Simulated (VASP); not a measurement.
# CaMg3 (P-6m2) in VASP: single point with r2SCAN

Aim: the single point of CaMg3 with r2SCAN.

Program: VASP 6.6.1. These are calculated values, not measurements. Logs are shortened: lines on timing, memory, paths and dates and some standing lists are left out, and cuts for length are marked.

## 1. Starting point

It takes space group P-6m2 (No. 187, hexagonal). The conventional cell has a = 3.409 Å, b = 3.409 Å, c = 10.881 Å, α = 90.00°, β = 90.00°, γ = 120.00°. Around Ca (site symmetry -6m2) lie 6 Ca at 3.41 Å and 6 Mg at 3.49 Å. Mg (site symmetry -6m2) is surrounded by 12 Mg at 3.23 to 3.41 Å. Mg (site symmetry 3m) is surrounded by 9 Mg at 3.23 to 3.41 Å and 3 Ca at 3.49 Å.

The cell comes from a database or a generator and needn't be the stable form of this composition.

## 2. Single point, r2SCAN

POSCAR reads:

```
CaMg3
1.0
    3.4090740000      0.0000000000      0.0000000000
   -1.7045370000      2.9523450000      0.0000000000
    0.0000000000      0.0000000000     10.8806750000
Ca Mg
1 3
Direct
    0.0000000000      0.0000000000      0.5000000000
    0.0000000000      0.0000000000      0.0000000000
    0.6666666667      0.3333333333      0.7645480000
    0.6666666667      0.3333333333      0.2354520000
```

INCAR.step1 reads:

```
ALGO     = Normal         # electronic algorithm
EDIFF    = 1E-4           # SCF threshold, eV
ENCUT    = 520            # plane-wave cutoff, eV
GGA      = PE             # functional
ISMEAR   = -1             # smearing method
LASPH    = T              # aspherical terms in the spheres
LCHARG   = F              # write CHGCAR
LREAL    = F              # projectors in reciprocal space
LWAVE    = T              # write WAVECAR
NBANDS   = 16             # bands
NELM     = 80             # most SCF steps
PREC     = Accurate       # precision mode
SIGMA    = 0.15           # smearing width, eV
```

INCAR.step2 reads:

```
ALGO     = Normal         # electronic algorithm
EDIFF    = 1E-7           # SCF threshold, eV
ENCUT    = 520            # plane-wave cutoff, eV
ISIF     = 2              # what is computed and relaxed
ISMEAR   = -1             # smearing method
ISTART   = 1            
LASPH    = T              # aspherical terms in the spheres
LCHARG   = F              # write CHGCAR
LMIXTAU  = T            
LREAL    = F              # projectors in reciprocal space
LWAVE    = F              # write WAVECAR
METAGGA  = R2SCAN         # meta-GGA
NBANDS   = 16             # bands
NELM     = 80             # most SCF steps
PREC     = Accurate       # precision mode
SIGMA    = 0.15           # smearing width, eV
```

KPOINTS reads:

```
k-points
0
Gamma
  9 9 2
```

Potentials or basis: VASP PAW PBE potentials, release 64 (Ca_sv, Mg).

The run is started by

```
cat potpaw_PBE.64/Ca_sv/POTCAR potpaw_PBE.64/Mg/POTCAR > POTCAR
cp INCAR.step1 INCAR
mpirun -np 1 vasp_std > vasp.out
cp INCAR.step2 INCAR
mpirun -np 1 vasp_std > vasp.out
```

OUTCAR:

```text
EDIFF = 1E-7
   ENCUT = 520
   ISIF = 2
   ISMEAR = -1
   ISTART = 1
   LASPH = T
   LREAL = F
   METAGGA = R2SCAN
   NELM = 80
   PREC = Accurate

 ion  position               nearest neighbor table
   1  0.000  0.000  0.500-
   2  0.000  0.000  0.000-   3 3.23   4 3.23   3 3.23   4 3.23   3 3.23   4 3.23
   3  0.667  0.333  0.765-   2 3.23   2 3.23   2 3.23
   4  0.667  0.333  0.235-   2 3.23   2 3.23   2 3.23

  LATTYP: Found a hexagonal cell.
 ALAT       =     3.4090740000
 C/A-ratio  =     3.1916804974

  Lattice vectors:

 A1 = (   3.4090740000,   0.0000000000,   0.0000000000)
 A2 = (  -1.7045370000,   2.9523450000,   0.0000000000)
 A3 = (   0.0000000000,   0.0000000000,  10.8806750000)

Analysis of symmetry for initial positions (statically):
=====================================================================
 Subroutine PRICEL returns:
 Original cell was already a primitive cell.

 Routine SETGRP: Setting up the symmetry group for a
 hexagonal supercell.

 Subroutine GETGRP returns: Found 12 space group operations
 (whereof 12 operations were pure point group operations)
 out of a pool of 24 trial point group operations.

The static configuration has the point symmetry D_3h.

Analysis of symmetry for dynamics (positions and initial velocities):
=====================================================================
 Subroutine PRICEL returns:
 Original cell was already a primitive cell.

 Routine SETGRP: Setting up the symmetry group for a
 hexagonal supercell.

 Subroutine GETGRP returns: Found 12 space group operations
 (whereof 12 operations were pure point group operations)
 out of a pool of 24 trial point group operations.

The dynamic configuration has the point symmetry D_3h.

 Subroutine INISYM returns: Found 12 space group operations
 (whereof 12 operations are pure point group operations),
 and found     1 'primitive' translations

----------------------------------------------------------------------------------------

                                     Primitive cell

  volume of cell :     109.5114

  direct lattice vectors                    reciprocal lattice vectors
[... 86 lines left out ...]
   LSORBIT =      F    spin-orbit coupling
   LASPH  =      T    aspherical Exc in radial PAW
   ENCUT  =  520.0 eV  38.22 Ry    6.18 a.u.   6.34  6.34 20.23*2*pi/ulx,y,z
   NELM   =     80;   NELMIN=  2; NELMDL=  0     # of ELM steps
   EDIFF  = 0.1E-06   stopping-criterion for ELM
   LREAL  =      F    real-space projection
   EDIFFG = 0.1E-05   stopping-criterion for IOM
   NSW    =      0    number of steps for IOM
   IBRION =     -1    ionic relax: 0-MD 1-quasi-New 2-CG
   NFREE  =      0    steps in history (QN), initial steepest desc. (CG)
   ISIF   =      2    stress and relaxation
   ISYM   =      2    0-nonsym 1-usesym 2-fastsym
   POTIM  = 0.5000    time-step for ionic-motion
   TEBEG  =    0.0;   TEEND  =   0.0 temperature during run
   PSTRESS=    0.0 pullay stress
   NELECT =      16.0000    total number of electrons
   NUPDOWN=      -1.0000    fix difference up-down
   EMIN   =  10.00;   EMAX   =-10.00  energy-range for DOS
   EFERMI =   0.00;   METHOD = LEGACY
   ISMEAR =    -1;   SIGMA  =   0.15  broadening in eV -4-tet -1-fermi 0-gaus
   EFERMI_NEDOS =   21; number of points for ismear=-14 and -15
   IALGO  =     38    algorithm
   IMIX   =      4    mixing-type and parameters
     AMIX     =   0.40;   BMIX     =  1.00
     AMIX_MAG =   1.60;   BMIX_MAG =  1.00
  volume/ion in A,a.u.               =      27.38       184.75
  Fermi-wavevector in a.u.,A,eV,Ry     =   0.862240  1.629398 10.115367  0.743459
  Thomas-Fermi vector in A             =   1.980013
   LORBIT       =      0    0 simple, 1 ext, 2 COOP (PROOUT), +10 PAW based schemes
   METAGGA = R2SCAN    functional components
   LHFCALC =     F    Hartree Fock is set to
   AEXX    =    0.0000 exact exchange contribution
   IVDW    =     0    specifies the selected vdW correction
   LEPSILON=     F    determine dielectric tensor
   LRPA    =     F    only Hartree local field effects (RPA)
 non-spin polarized calculation
  energy-cutoff  :      520.00
  volume of cell :      109.51
 maximum number of plane-waves:      2970
 NGX is ok and might be reduce to    28
   NGX = 13   NGY = 13   NGZ = 41

 number of electron      16.0000003 magnetization

 Free energy of the ion-electron system (eV)
  ---------------------------------------------------
  ext. energy  EPLUGINS =         0.00000000
  ---------------------------------------------------
  free energy    TOTEN  =       -19.11867491 eV

  energy without entropy =      -18.91708994  energy(sigma->0) =      -19.01788243

 E-fermi :   2.3143     XC(G=0):  -8.8094

 val. band max:        2.2857747248   @ k =   0.3333   0.3333   0.5000
 cond. band min:       2.3558317879   @ k =   0.2222   0.0000   0.0000
 fundamental gap:      0.0700570631
 Fermi energy:         2.3142542118

 k-point     1 :       0.0000    0.0000    0.0000
  band No.  band energies     occupation
      1     -40.8392      2.00000
      2     -20.9361      2.00000
      3     -20.8125      2.00000
      4     -20.8124      2.00000
      5      -4.1619      2.00000
      6      -2.8075      2.00000
[... 433 lines left out ...]
      3     -21.1055      2.00000
      4     -20.8541      2.00000
      5       1.7497      1.95465
      6       1.8034      1.93576
[... 8 lines left out ...]
     15       5.5930      0.00000
     16       5.7453      0.00000

------------------------ aborting loop because EDIFF is reached ----------------------------------------

  FORCE on cell =-STRESS in cart. coord.  units (eV):
  Direction    XX          YY          ZZ          XY          YZ          ZX
  --------------------------------------------------------------------------------------
  -------------------------------------------------------------------------------------
  Total        0.1397059      0.1397059     -0.5013825      0.0000000      0.0000000      0.0000000
  in kB        2.0439295      2.0439299     -7.3353426      0.0000000      0.0000000      0.0000000
  external PRESSURE =      -1.0824944 kB  Pullay stress =       0.0000000 kB

 VOLUME and BASIS-vectors are now :
 -----------------------------------------------------------------------------
  energy-cutoff  :      520.00
  volume of cell :      109.51
      direct lattice vectors                 reciprocal lattice vectors
     3.409074000  0.000000000  0.000000000     0.293334788  0.169356901  0.000000000
    -1.704537000  2.952345000  0.000000000     0.000000000  0.338713802  0.000000000
     0.000000000  0.000000000 10.880675000     0.000000000  0.000000000  0.091906063

 POSITION                                       TOTAL-FORCE (eV/Angst)
 -----------------------------------------------------------------------------------
      0.00000      0.00000      5.44034         0.000000      0.000000      0.000000
      0.00000      0.00000      0.00000         0.000000      0.000000      0.000000
      1.70454      0.98411      8.31880        -0.000000      0.000000      0.061407
      1.70454      0.98411      2.56188        -0.000000     -0.000000     -0.061407
 -----------------------------------------------------------------------------------
    total drift:                               -0.000001      0.000001      0.000000

  FREE ENERGIE OF THE ION-ELECTRON SYSTEM (eV)
  ---------------------------------------------------
  free  energy   TOTEN  =       -19.1186749142 eV

  energy  without entropy=      -18.9170899404  energy(sigma->0) =      -19.01788243
```

OSZICAR.step1:

```text
N       E                     dE             d eps       ncg     rms          rms(c)
DAV:   1     0.833217087019E+02    0.83322E+02   -0.67048E+03   768   0.804E+02
DAV:   2    -0.209217240924E+01   -0.85414E+02   -0.82573E+02   928   0.198E+02
DAV:   3    -0.680626222365E+01   -0.47141E+01   -0.46031E+01  1432   0.352E+01
DAV:   4    -0.691233534112E+01   -0.10607E+00   -0.10599E+00   856   0.519E+00
DAV:   5    -0.691642928566E+01   -0.40939E-02   -0.40926E-02  1248   0.746E-01    0.303E+00
DAV:   6    -0.647905811746E+01    0.43737E+00   -0.25896E+00  1104   0.823E+00    0.275E+00
DAV:   7    -0.623586448301E+01    0.24319E+00   -0.52198E-01   872   0.287E+00    0.144E+00
DAV:   8    -0.622123167677E+01    0.14633E-01   -0.99057E-02  1096   0.185E+00    0.297E-01
DAV:   9    -0.621670053369E+01    0.45311E-02   -0.16147E-02   992   0.624E-01    0.109E-01
DAV:  10    -0.621658936679E+01    0.11117E-03   -0.21482E-03   976   0.315E-01    0.468E-02
DAV:  11    -0.621651712298E+01    0.72244E-04   -0.14675E-04   832   0.890E-02
   1 F= -.62165171E+01 E0= -.61092772E+01  d E =-.214480E+00
```

Wall time 3.6 min (1 thread of Intel Xeon Platinum 8259CL at 2.50GHz (Skylake/Cascade Lake), shared host); peak memory 0.28 GiB.

Results:

```yaml
Free_energy: -19.1187 eV
Pressure: -0.1 GPa
Largest_force: 0.061 eV/Å
Band_gap_on_the_k_mesh: none (metal or under the smearing width)
```

Forces in eV/Å, atoms in the order of the input:
```
Ca   0.000  0.000  0.000
Mg   0.000  0.000  0.000
Mg   0.000  0.000  0.061
Mg   0.000  0.000 -0.061
```

Levels at points of the mesh, in eV from the Fermi level:
| k point | band 4 | band 5 | band 6 | band 7 | band 8 | band 9 | band 10 | band 11 | band 12 | band 13 |
| --- | --- | --- | --- | --- | --- | --- | --- | --- | --- | --- |
| (0.00, 0.00, 0.00) | -23.13 | -6.48 | -5.12 | -4.36 | -1.03 | -0.89 | 2.91 | 3.24 | 3.24 | 4.92 |
| (0.00, 0.00, 0.50) | -23.13 | -6.37 | -5.59 | -3.17 | -2.91 | 0.64 | 2.38 | 3.24 | 3.24 | 4.92 |

Caveat: the PAW data sets were made with another functional, which shifts forces and pressure a little.
